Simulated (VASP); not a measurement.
# ZnS: molecular dynamics at constant volume and variable shape

ZnS, F-43m (no. 216), 8 atoms in the cell. PBE, molecular dynamics; PAW potentials Zn, S (PBE set).

Ensemble: constant volume, variable shape; Target temperature (K): 900; Held by ICONST: volume.

## Input

INCAR:
```
SYSTEM = ZnS
GGA = PE
PREC = Normal
ENCUT = 360
EDIFF = 1E-5
NELMIN = 4
NELM = 60
ALGO = Normal
LREAL = Auto
LASPH = .True.
ISMEAR = 0
SIGMA = 0.05
ISYM = 0
LWAVE = .False.
LCHARG = .False.
IBRION = 0
NSW = 100
POTIM = 2.0
TEBEG = 900
TEEND = 900
ISIF = 3
MDALGO = 3
LANGEVIN_GAMMA = 10 10
LANGEVIN_GAMMA_L = 10
PMASS = 20
PSTRESS = 20
RANDOM_SEED = 562843 0 0
KPAR = 4
NCORE = 2
```

KPOINTS:
```
k-points
0
Monkhorst-Pack
  2 2 2
```

ICONST:
```
LV 0
```

POSCAR:
```
ZnS
1.0
    5.4040000000      0.0000000000      0.0000000000
    0.0000000000      5.4040000000      0.0000000000
    0.0000000000      0.0000000000      5.4040000000
Zn S
4 4
Direct
    0.2500000000      0.2500000000      0.2500000000
    0.2500000000      0.7500000000      0.7500000000
    0.7500000000      0.2500000000      0.7500000000
    0.7500000000      0.7500000000      0.2500000000
    0.0000000000      0.0000000000      0.0000000000
    0.0000000000      0.5000000000      0.5000000000
    0.5000000000      0.0000000000      0.5000000000
    0.5000000000      0.5000000000      0.0000000000
```

Commands:
```
cat potpaw_PBE.64/Zn/POTCAR potpaw_PBE.64/S/POTCAR > POTCAR
mpirun -np 8 vasp_std > vasp.out
```

## Result

- Mean volume (Å³/atom): 19.727
- Mean lengths of the cell vectors (Å): 5.310, 5.441, 5.470
- Mean temperature of atoms and cell together (K): 615
- Electronic steps per ionic step after the first: 6.0

REPORT:
```
MDALGO =   3
        LANGEVIN_GAMMA =    10.000   10.000
      LANGEVIN_GAMMA_L =    10.000
               SCALING =       0
                 CNEXP =     9.000   14.000
                 PMASS =    20.00000
   LATTICE_CONSTRAINTS =   T T T (X,Y,Z) = 9 degree(s) of freedom
           EQUI_REGIME =      0
          SHAKEMAXITER =      1000
              SHAKETOL =   0.100000E-04
          SHAKETOLSOFT =   0.100000E-04
              SHAKESCA =    2.00000000
           RANDOM_SEED =            562843                0                0

   original number of atomic DOF:         24
   number of independent constraints:      1
   number of active DOF:                  23

========================================
         MD step No.       1
========================================

  Atomic velocities initialized by STEP_tb

  Lattice velocities initialized by STEP_tb

  RATTLE_vel converged in    3 steps

  >Const_vel
   cv> LV  0.277556E-16

  RATTLE_vel converged in    3 steps

  >Const_vel
   cv> LV  0.693889E-17

  RATTLE_vel converged in    3 steps

  >Const_vel
   cv> LV -0.117961E-15

  RATTLE_pos converged in   16 steps

  >Const_coord
   cc> LV 157.81418 157.81418  0.287450E-05

[... left out ...]

[... steps left out ...]

========================================
         MD step No.     100
========================================

  RATTLE_vel converged in    3 steps

  >Const_vel
   cv> LV  0.000000E+00

  RATTLE_vel converged in    3 steps

  >Const_vel
   cv> LV  0.555112E-16

  RATTLE_vel converged in    3 steps

  >Const_vel
   cv> LV  0.277556E-16

  RATTLE_pos converged in   12 steps

  >Const_coord
   cc> LV 157.81418 157.81418  0.364750E-05

   p_b>     20.000     34.295      2.736     37.031

   t_b>    900.000    408.891    568.579    452.443

  >Energies
                    E_tot             E_pot             E_kin               EPS                ES
   e_b>   -0.23831177E+02   -0.24474491E+02    0.64331382E+00    0.00000000E+00    0.00000000E+00

           RANDOM_SEED =            562843             6666                0
```

OSZICAR:
```
N       E                     dE             d eps       ncg     rms          rms(c)
DAV:   1     0.488559213161E+03    0.48856E+03   -0.27079E+04   344   0.157E+03
DAV:   2     0.354612273020E+02   -0.45310E+03   -0.44090E+03   344   0.378E+02
DAV:   3    -0.265660193693E+02   -0.62027E+02   -0.61422E+02   388   0.135E+02
DAV:   4    -0.289356396311E+02   -0.23696E+01   -0.23629E+01   400   0.264E+01
DAV:   5    -0.289723668926E+02   -0.36727E-01   -0.36702E-01   400   0.355E+00    0.137E+01
DAV:   6    -0.271614722764E+02    0.18109E+01   -0.38070E+00   522   0.443E+01    0.109E+01
DAV:   7    -0.272516163582E+02   -0.90144E-01   -0.46001E+00   368   0.840E+00    0.478E+00
DAV:   8    -0.272082473081E+02    0.43369E-01   -0.35859E-01   420   0.641E+00    0.196E+00
DAV:   9    -0.272106094597E+02   -0.23622E-02   -0.56960E-02   432   0.338E+00    0.521E-01
DAV:  10    -0.272109606072E+02   -0.35115E-03   -0.50287E-03   353   0.730E-01    0.327E-01
DAV:  11    -0.272111696486E+02   -0.20904E-03   -0.34080E-04   480   0.284E-01    0.216E-01
DAV:  12    -0.272114791659E+02   -0.30952E-03   -0.60958E-04   344   0.216E-01    0.668E-02
[... left out ...]
[... last step whole ...]
       N       E                     dE             d eps       ncg     rms          rms(c)
DAV:   1    -0.264550126646E+02   -0.58002E-02   -0.11654E-01   431   0.291E+00    0.753E-01
DAV:   2    -0.264485232306E+02    0.64894E-02   -0.22999E-02   447   0.143E+00    0.445E-01
DAV:   3    -0.264448792771E+02    0.36440E-02   -0.36904E-03   420   0.669E-01    0.194E-01
DAV:   4    -0.264444562974E+02    0.42298E-03   -0.20833E-03   386   0.358E-01    0.497E-02
DAV:   5    -0.264444880470E+02   -0.31750E-04   -0.52446E-04   392   0.250E-01    0.429E-02
DAV:   6    -0.264444870892E+02    0.95779E-06   -0.50759E-05   295   0.167E-01
    100 T=   452. E= -.23831177E+02 F= -.24474491E+02 E0= -.24474491E+02  EK= 0.64331E+00 SP= 0.00E+00 SK= 0.00E+00
```

Limits: 200 fs of 8 atoms are too short for converged averages; the cell is only 5.4 Å across, so each atom moves in step with near copies of itself.

VASP 6.6.1 took 111 s on 8 cores (Intel Xeon 6975P-C (Granite Rapids)), a shared host.
